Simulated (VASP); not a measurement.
# LuAs (Fm-3m) in VASP: a series of runs

The runs below take LuAs through single point, with PBEsol.

Everything below comes from runs of VASP 6.6.1. Logs are shortened: lines on timing, memory, paths and dates and some standing lists are left out, and cuts for length are marked.

### 1 The cell of the first run

It takes space group Fm-3m (No. 225, cubic). The conventional cell has a = 5.585 Å, b = 5.585 Å, c = 5.585 Å, α = 90.00°, β = 90.00°, γ = 90.00°. Within 3.7 Å of Lu (site symmetry m-3m) lie 6 As at 2.79 Å. As (site symmetry m-3m) has 6 Lu at 2.79 Å within 3.7 Å.

### 2 Single point, PBEsol

Contents of INCAR:

```
SYSTEM = LuAs
PREC = Accurate
ENCUT = 600
EDIFF = 1E-6
ISMEAR = 1
SIGMA = 0.05
LREAL = .False.
LASPH = .True.
NELM = 120
ALGO = Normal
ISIF = 2
LWAVE = .False.
LCHARG = .False.
GGA = PS
NBANDS = 22
GGA_COMPAT = .False.
```

Contents of KPOINTS:

```
Automatic mesh
0
Gamma
  7 7 7
  0 0 0
```

Contents of POSCAR:

```
LuAs
1.0
    0.0000000000      2.7922887643      2.7922887643
    2.7922887643      0.0000000000      2.7922887643
    2.7922887643      2.7922887643      0.0000000000
Lu As
1 1
Direct
    0.5000000000      0.5000000000      0.5000000000
    0.0000000000      0.0000000000      0.0000000000
```

Potentials or basis: VASP PAW PBE potentials, release 64 (Lu, As).

The run is started by

```sh
cat potpaw_PBE.64/Lu/POTCAR potpaw_PBE.64/As/POTCAR > POTCAR
mpirun -np 1 vasp_std > vasp.out
```

OUTCAR:

```text
SYSTEM = LuAs
   PREC = Accurate
   ENCUT = 600
   EDIFF = 1E-6
   ISMEAR = 1
   LREAL = .False.
   LASPH = .True.
   NELM = 120
   ISIF = 2
   GGA = PS

 ion  position               nearest neighbor table
   1  0.500  0.500  0.500-   2 2.79   2 2.79   2 2.79   2 2.79   2 2.79   2 2.79
   2  0.000  0.000  0.000-   1 2.79   1 2.79   1 2.79   1 2.79   1 2.79   1 2.79

  LATTYP: Found a face centered cubic cell.
 ALAT       =     5.5845775286

  Lattice vectors:

 A1 = (   0.0000000000,   2.7922887643,   2.7922887643)
 A2 = (   2.7922887643,   0.0000000000,   2.7922887643)
 A3 = (   2.7922887643,   2.7922887643,   0.0000000000)

Analysis of symmetry for initial positions (statically):
=====================================================================
 Subroutine PRICEL returns:
 Original cell was already a primitive cell.

 Routine SETGRP: Setting up the symmetry group for a
 face centered cubic supercell.

 Subroutine GETGRP returns: Found 48 space group operations
 (whereof 48 operations were pure point group operations)
 out of a pool of 48 trial point group operations.

The static configuration has the point symmetry O_h .

Analysis of symmetry for dynamics (positions and initial velocities):
=====================================================================
 Subroutine PRICEL returns:
 Original cell was already a primitive cell.

 Routine SETGRP: Setting up the symmetry group for a
 face centered cubic supercell.

 Subroutine GETGRP returns: Found 48 space group operations
 (whereof 48 operations were pure point group operations)
 out of a pool of 48 trial point group operations.

The dynamic configuration has the point symmetry O_h .

 Subroutine INISYM returns: Found 48 space group operations
 (whereof 48 operations are pure point group operations),
 and found     1 'primitive' translations

----------------------------------------------------------------------------------------

                                     Primitive cell

  volume of cell :      43.5423

  direct lattice vectors                    reciprocal lattice vectors
     0.000000000  2.792288764  2.792288764    -0.179064575  0.179064575  0.179064575
     2.792288764  0.000000000  2.792288764     0.179064575 -0.179064575  0.179064575
     2.792288764  2.792288764  0.000000000     0.179064575  0.179064575 -0.179064575

  length of vectors
     3.948892641  3.948892641  3.948892641     0.310148941  0.310148941  0.310148941

  position of ions in fractional coordinates (direct lattice)
     0.500000000  0.500000000  0.500000000
     0.000000000  0.000000000  0.000000000

  ion indices of the primitive-cell ions
   primitive index   ion index
                 1           1
                 2           2

----------------------------------------------------------------------------------------

 KPOINTS: Automatic mesh

Automatic generation of k-mesh.
 Grid dimensions read from file:
 generate k-points for:    7    7    7

 Generating k-lattice:

  Cartesian coordinates                     Fractional coordinates (reciprocal lattice)
    -0.025580654  0.025580654  0.025580654     0.142857143  0.000000000  0.000000000
     0.025580654 -0.025580654  0.025580654     0.000000000  0.142857143  0.000000000
     0.025580654  0.025580654 -0.025580654     0.000000000  0.000000000  0.142857143

  Length of vectors
     0.044306992  0.044306992  0.044306992

  Shift w.r.t. Gamma in fractional coordinates (k-lattice)
     0.000000000  0.000000000  0.000000000

 Subroutine IBZKPT returns following result:
 ===========================================

 Found     20 irreducible k-points:

 Following reciprocal coordinates:
            Coordinates               Weight
  0.000000  0.000000  0.000000      1.000000
  0.142857  0.000000  0.000000      8.000000
  0.285714  0.000000  0.000000      8.000000
  0.428571  0.000000  0.000000      8.000000
  0.142857  0.142857  0.000000      6.000000
  0.285714  0.142857  0.000000     24.000000
[... 12 lines left out ...]
 -0.428571  0.428571  0.142857     24.000000
 -0.285714  0.428571  0.142857     24.000000
   k-points           NKPTS =     20   k-points in BZ     NKDIM =     20   number of bands    NBANDS=     22
   number of dos      NEDOS =    301   number of ions     NIONS =      2
   total plane-waves  NPLWV =  32768
   dimension x,y,z NGX =    32 NGY =   32 NGZ =   32
   dimension x,y,z NGXF=    64 NGYF=   64 NGZF=   64
   ions per type =               1   1
   NGX,Y,Z   is equivalent  to a cutoff of  13.47, 13.47, 13.47 a.u.
   NGXF,Y,Z  is equivalent  to a cutoff of  26.94, 26.94, 26.94 a.u.
 SYSTEM =  LuAs
   PREC   = accura    normal or accurate (medium, high low for compatibility)
   ISTART =      0    job   : 0-new  1-cont  2-samecut
   ICHARG =      2    charge: 1-file 2-atom 10-const
   ISPIN  =      1    spin polarized calculation?
   LNONCOLLINEAR =      F non collinear calculations
   LSORBIT =      F    spin-orbit coupling
   LASPH  =      T    aspherical Exc in radial PAW
   ENCUT  =  600.0 eV  44.10 Ry    6.64 a.u.   7.89  7.89  7.89*2*pi/ulx,y,z
   NELM   =    120;   NELMIN=  2; NELMDL= -5     # of ELM steps
   EDIFF  = 0.1E-05   stopping-criterion for ELM
   LREAL  =      F    real-space projection
   EDIFFG = 0.1E-04   stopping-criterion for IOM
   NSW    =      0    number of steps for IOM
   IBRION =     -1    ionic relax: 0-MD 1-quasi-New 2-CG
   NFREE  =      0    steps in history (QN), initial steepest desc. (CG)
   ISIF   =      2    stress and relaxation
   ISYM   =      2    0-nonsym 1-usesym 2-fastsym
   POTIM  = 0.5000    time-step for ionic-motion
   TEBEG  =    0.0;   TEEND  =   0.0 temperature during run
   PSTRESS=    0.0 pullay stress
   NELECT =      30.0000    total number of electrons
   NUPDOWN=      -1.0000    fix difference up-down
   EMIN   =  10.00;   EMAX   =-10.00  energy-range for DOS
   EFERMI =   0.00;   METHOD = LEGACY
   ISMEAR =     1;   SIGMA  =   0.05  broadening in eV -4-tet -1-fermi 0-gaus
   EFERMI_NEDOS =   21; number of points for ismear=-14 and -15
   IALGO  =     38    algorithm
   IMIX   =      4    mixing-type and parameters
     AMIX     =   0.40;   BMIX     =  1.00
     AMIX_MAG =   1.60;   BMIX_MAG =  1.00
  volume/ion in A,a.u.               =      21.77       146.92
  Fermi-wavevector in a.u.,A,eV,Ry     =   1.445922  2.732397 28.445578  2.090691
  Thomas-Fermi vector in A             =   2.564049
   LORBIT       =      0    0 simple, 1 ext, 2 COOP (PROOUT), +10 PAW based schemes
   GGA     = PS    functional components
   LHFCALC =     F    Hartree Fock is set to
   AEXX    =    0.0000 exact exchange contribution
   IVDW    =     0    specifies the selected vdW correction
   LEPSILON=     F    determine dielectric tensor
   LRPA    =     F    only Hartree local field effects (RPA)
 non-spin polarized calculation
 Methfessel and Paxton  Order N= 1 SIGMA  =   0.05
  energy-cutoff  :      600.00
  volume of cell :       43.54
 maximum number of plane-waves:      1468
   NGX = 15   NGY = 15   NGZ = 15

 number of electron      30.0000002 magnetization

 Free energy of the ion-electron system (eV)
  ---------------------------------------------------
  ext. energy  EPLUGINS =         0.00000000
  ---------------------------------------------------
  free energy    TOTEN  =       -12.97303090 eV

  energy without entropy =      -12.97268669  energy(sigma->0) =      -12.97291616

 E-fermi :   3.7243     XC(G=0): -11.1516

 val. band max:        3.7086254320   @ k =   0.1429   0.1429   0.0000
 cond. band min:       3.8362798184   @ k =   0.2857   0.2857   0.0000
 fundamental gap:      0.1276543863
 Fermi energy:         3.7243219582

 k-point     1 :       0.0000    0.0000    0.0000
  band No.  band energies     occupation
      1     -52.0170      2.00000
      2     -22.6631      2.00000
      3     -22.6631      2.00000
      4     -22.6631      2.00000
      5      -7.9084      2.00000
      6      -0.8327      2.00000
[... 14 lines left out ...]
     21       7.6561      0.00000
     22      11.9806      0.00000

 k-point     2 :       0.1429    0.0000    0.0000
  band No.  band energies     occupation
      1     -52.0161      2.00000
      2     -22.6963      2.00000
      3     -22.6657      2.00000
      4     -22.6657      2.00000
      5      -7.6336      2.00000
      6      -0.8439      2.00000
[... 14 lines left out ...]
     21       9.2308      0.00000
     22      12.8496      0.00000

 k-point     3 :       0.2857    0.0000    0.0000
  band No.  band energies     occupation
      1     -52.0141      2.00000
      2     -22.7697      2.00000
      3     -22.6716      2.00000
      4     -22.6716      2.00000
      5      -6.9121      2.00000
      6      -0.8867      2.00000
[... 14 lines left out ...]
     21      10.7533      0.00000
     22      13.4091      0.00000

 k-point     4 :       0.4286    0.0000    0.0000
  band No.  band energies     occupation
      1     -52.0125      2.00000
      2     -22.8273      2.00000
      3     -22.6763      2.00000
      4     -22.6763      2.00000
      5      -6.1397      2.00000
      6      -1.2251      2.00000
[... 14 lines left out ...]
     21      11.5021      0.00000
     22      13.1706      0.00000

 k-point     5 :       0.1429    0.1429    0.0000
  band No.  band energies     occupation
      1     -52.0158      2.00000
      2     -22.6925      2.00000
      3     -22.6738      2.00000
      4     -22.6738      2.00000
      5      -7.5607      2.00000
      6      -0.8339      2.00000
[... 14 lines left out ...]
     21      10.4784      0.00000
     22      13.1430      0.00000

 k-point     6 :       0.2857    0.1429    0.0000
  band No.  band energies     occupation
      1     -52.0142      2.00000
      2     -22.7464      2.00000
      3     -22.6832      2.00000
      4     -22.6794      2.00000
      5      -7.0427      2.00000
      6      -0.8524      2.00000
[... 14 lines left out ...]
     21      11.9453      0.00000
     22      13.6593      0.00000

 k-point     7 :       0.4286    0.1429    0.0000
  band No.  band energies     occupation
      1     -52.0124      2.00000
      2     -22.8046      2.00000
      3     -22.6899      2.00000
      4     -22.6867      2.00000
      5      -6.3446      2.00000
      6      -0.9212      2.00000
[... 224 lines left out ...]
      6      -0.8146      2.00000
[... 14 lines left out ...]
     21      10.5721      0.00000
     22      14.6146      0.00000

 k-point    17 :       0.4286    0.2857    0.1429
  band No.  band energies     occupation
      1     -52.0126      2.00000
      2     -22.7740      2.00000
      3     -22.7121      2.00000
      4     -22.6844      2.00000
      5      -6.5900      2.00000
      6      -0.8469      2.00000
[... 14 lines left out ...]
     21      11.4787      0.00000
     22      13.4661      0.00000

 k-point    18 :      -0.4286    0.2857    0.1429
  band No.  band energies     occupation
      1     -52.0114      2.00000
      2     -22.7967      2.00000
      3     -22.7284      2.00000
      4     -22.6946      2.00000
      5      -6.1780      2.00000
      6      -0.8457      2.00000
[... 14 lines left out ...]
     21      11.4485      0.00000
     22      13.5887      0.00000

 k-point    19 :      -0.4286    0.4286    0.1429
  band No.  band energies     occupation
      1     -52.0108      2.00000
      2     -22.7893      2.00000
      3     -22.7335      2.00000
      4     -22.7163      2.00000
      5      -6.3203      2.00000
      6      -0.8145      2.00000
[... 14 lines left out ...]
     21      10.7379      0.00000
     22      14.1957      0.00000

 k-point    20 :      -0.2857    0.4286    0.1429
  band No.  band energies     occupation
      1     -52.0107      2.00000
      2     -22.7689      2.00000
      3     -22.7643      2.00000
      4     -22.7122      2.00000
      5      -6.1763      2.00000
      6      -0.8194      2.00000
[... 14 lines left out ...]
     21      12.3731      0.00000
     22      14.0661      0.00000

------------------------ aborting loop because EDIFF is reached ----------------------------------------

  FORCE on cell =-STRESS in cart. coord.  units (eV):
  Direction    XX          YY          ZZ          XY          YZ          ZX
  --------------------------------------------------------------------------------------
  -------------------------------------------------------------------------------------
  Total        0.5208635      0.5208635      0.5208635      0.0000000     -0.0000000      0.0000000
  in kB       19.1656506     19.1656506     19.1656506      0.0000000     -0.0000000      0.0000000
  external PRESSURE =      19.1656506 kB  Pullay stress =       0.0000000 kB

 VOLUME and BASIS-vectors are now :
 -----------------------------------------------------------------------------
  energy-cutoff  :      600.00
  volume of cell :       43.54
      direct lattice vectors                 reciprocal lattice vectors
     0.000000000  2.792288764  2.792288764    -0.179064575  0.179064575  0.179064575
     2.792288764  0.000000000  2.792288764     0.179064575 -0.179064575  0.179064575
     2.792288764  2.792288764  0.000000000     0.179064575  0.179064575 -0.179064575

 POSITION                                       TOTAL-FORCE (eV/Angst)
 -----------------------------------------------------------------------------------
      2.79229      2.79229      2.79229         0.000000     -0.000000      0.000000
      0.00000      0.00000      0.00000        -0.000000      0.000000     -0.000000
 -----------------------------------------------------------------------------------
    total drift:                               -0.000000     -0.000000      0.000000

  FREE ENERGIE OF THE ION-ELECTRON SYSTEM (eV)
  ---------------------------------------------------
  free  energy   TOTEN  =       -12.9730308958 eV

  energy  without entropy=      -12.9726866857  energy(sigma->0) =      -12.97291616
```

It took 21 s on 1 thread of Intel Xeon (Emerald Rapids), shared host; peak memory 0.2 GiB.

Results:

```yaml
Free_energy: -12.9730 eV
Pressure: 1.9 GPa
Band_gap_on_the_k_mesh: zero (bands 15 and 16 overlap by 1.38 eV)
```

Caveat: the PAW data sets were made with another functional, which shifts forces and pressure a little; spin-orbit coupling is left out, which moves the levels of the heavy elements.

### 3 Single point, PBEsol

This run uses another cell than the first one, of 22.43 Å³/atom.

Contents of INCAR:

```
PREC = Accurate ; ENCUT = 600
EDIFF = 1E-6 ; ISMEAR = 1
SIGMA = 0.05 ; LREAL = F
LASPH = T ; NELM = 120
ALGO = Normal ; ISIF = 2
LWAVE = F ; LCHARG = F
GGA = PS ; NBANDS = 22
GGA_COMPAT = F
```

Contents of KPOINTS:

```
Automatic mesh
0
Gamma
  7 7 7
```

Contents of POSCAR:

```
LuAs
1.0
    0.0000000000      2.8203538485      2.8203538485
    2.8203538485      0.0000000000      2.8203538485
    2.8203538485      2.8203538485      0.0000000000
Lu As
1 1
Direct
    0.5000000000      0.5000000000      0.5000000000
    0.0000000000      0.0000000000      0.0000000000
```

Potentials or basis: VASP PAW PBE potentials, release 64 (Lu, As).

The run is started by

```sh
cat potpaw_PBE.64/Lu/POTCAR potpaw_PBE.64/As/POTCAR > POTCAR
mpirun -np 1 vasp_std > vasp.out
```

OUTCAR:

```text
PREC = Accurate
   ENCUT = 600
   EDIFF = 1E-6
   ISMEAR = 1
   LREAL = F
   LASPH = T
   NELM = 120
   ISIF = 2
   GGA = PS

 ion  position               nearest neighbor table
   1  0.500  0.500  0.500-   2 2.82   2 2.82   2 2.82   2 2.82   2 2.82   2 2.82
   2  0.000  0.000  0.000-   1 2.82   1 2.82   1 2.82   1 2.82   1 2.82   1 2.82

  LATTYP: Found a face centered cubic cell.
 ALAT       =     5.6407076970

  Lattice vectors:
[... 678 lines left out ...]
     21      11.9138      0.00000
     22      13.6723      0.00000

------------------------ aborting loop because EDIFF is reached ----------------------------------------

  FORCE on cell =-STRESS in cart. coord.  units (eV):
  Direction    XX          YY          ZZ          XY          YZ          ZX
  --------------------------------------------------------------------------------------
  -------------------------------------------------------------------------------------
  Total       -0.2082232     -0.2082232     -0.2082232      0.0000000      0.0000000      0.0000000
  in kB       -7.4353061     -7.4353061     -7.4353061      0.0000000      0.0000000      0.0000000
  external PRESSURE =      -7.4353061 kB  Pullay stress =       0.0000000 kB

 VOLUME and BASIS-vectors are now :
 -----------------------------------------------------------------------------
  energy-cutoff  :      600.00
  volume of cell :       44.87
      direct lattice vectors                 reciprocal lattice vectors
     0.000000000  2.820353848  2.820353848    -0.177282719  0.177282719  0.177282719
     2.820353848  0.000000000  2.820353848     0.177282719 -0.177282719  0.177282719
     2.820353848  2.820353848  0.000000000     0.177282719  0.177282719 -0.177282719

 POSITION                                       TOTAL-FORCE (eV/Angst)
 -----------------------------------------------------------------------------------
      2.82035      2.82035      2.82035        -0.000000     -0.000000      0.000000
      0.00000      0.00000      0.00000         0.000000      0.000000     -0.000000
 -----------------------------------------------------------------------------------
    total drift:                               -0.000000     -0.000000      0.000000

  FREE ENERGIE OF THE ION-ELECTRON SYSTEM (eV)
  ---------------------------------------------------
  free  energy   TOTEN  =       -12.9771260090 eV

  energy  without entropy=      -12.9767651277  energy(sigma->0) =      -12.97700572
```

OSZICAR:

```text
N       E                     dE             d eps       ncg     rms          rms(c)
DAV:   1     0.138015062321E+03    0.13802E+03   -0.13359E+04  1216   0.466E+03
DAV:   2     0.844153534108E+00   -0.13717E+03   -0.13131E+03   974   0.500E+02
DAV:   3    -0.128502030500E+02   -0.13694E+02   -0.13493E+02  1220   0.880E+01
DAV:   4    -0.133867307172E+02   -0.53653E+00   -0.53109E+00  1266   0.145E+01
DAV:   5    -0.133989877860E+02   -0.12257E-01   -0.12240E-01  1158   0.213E+00    0.605E+00
DAV:   6    -0.130182837551E+02    0.38070E+00   -0.74900E-01  1428   0.294E+01    0.305E+00
DAV:   7    -0.129807700459E+02    0.37514E-01   -0.23207E-01  1192   0.338E+00    0.104E+00
DAV:   8    -0.129770487739E+02    0.37213E-02   -0.26729E-02  1422   0.214E+00    0.161E-01
DAV:   9    -0.129770433744E+02    0.53995E-05   -0.13404E-03  1312   0.545E-01    0.794E-02
DAV:  10    -0.129771329093E+02   -0.89535E-04   -0.27656E-04  1252   0.151E-01    0.286E-02
DAV:  11    -0.129771261906E+02    0.67187E-05   -0.43859E-05  1308   0.711E-02    0.493E-03
DAV:  12    -0.129771260090E+02    0.18161E-06   -0.28307E-06  1094   0.163E-02
   1 F= -.12977126E+02 E0= -.12977006E+02  d E =-.360881E-03
```

stdout:

```text
POSCAR found type information on POSCAR LuAs
 POSCAR found :  2 types and       2 ions
 scaLAPACK will be used
 -----------------------------------------------------------------------------
|                                                                             |
|                                                                             |
|     You enforced a specific xc type in the INCAR file but a different       |
|     I HOPE YOU KNOW WHAT YOU ARE DOING!                                     |
|                                                                             |
 -----------------------------------------------------------------------------

 LDA part: xc-table for (Slater+PW92), standard interpolation
 POSCAR, INCAR and KPOINTS ok, starting setup
 FFT: planning ... GRIDC
 FFT: planning ... GRID_SOFT
 FFT: planning ... GRID
 WAVECAR not read
 entering main loop
```

It took 21 s on 1 thread of Intel Xeon 8481C, shared host; peak memory 0.2 GiB.

What came out:

```yaml
Free_energy: -12.9771 eV
Pressure: -0.7 GPa
Band_gap_on_the_k_mesh: zero (bands 15 and 16 overlap by 1.24 eV)
```

Levels at points of the mesh, in eV from the Fermi level:
```
           k point  band 11  band 12  band 13  band 14  band 15  band 16  band 17  band 18  band 19  band 20
(0.00, 0.00, 0.00)    -4.52    -4.52     0.87     0.87     0.87     1.65     1.65     1.65     2.59     2.59
```

Caveat: the PAW data sets were made with another functional, which shifts forces and pressure a little; spin-orbit coupling is left out, which moves the levels of the heavy elements.

[end of part 1 of 2]

The gap in the log of VASP goes by the Fermi energy; the results here count the filled bands.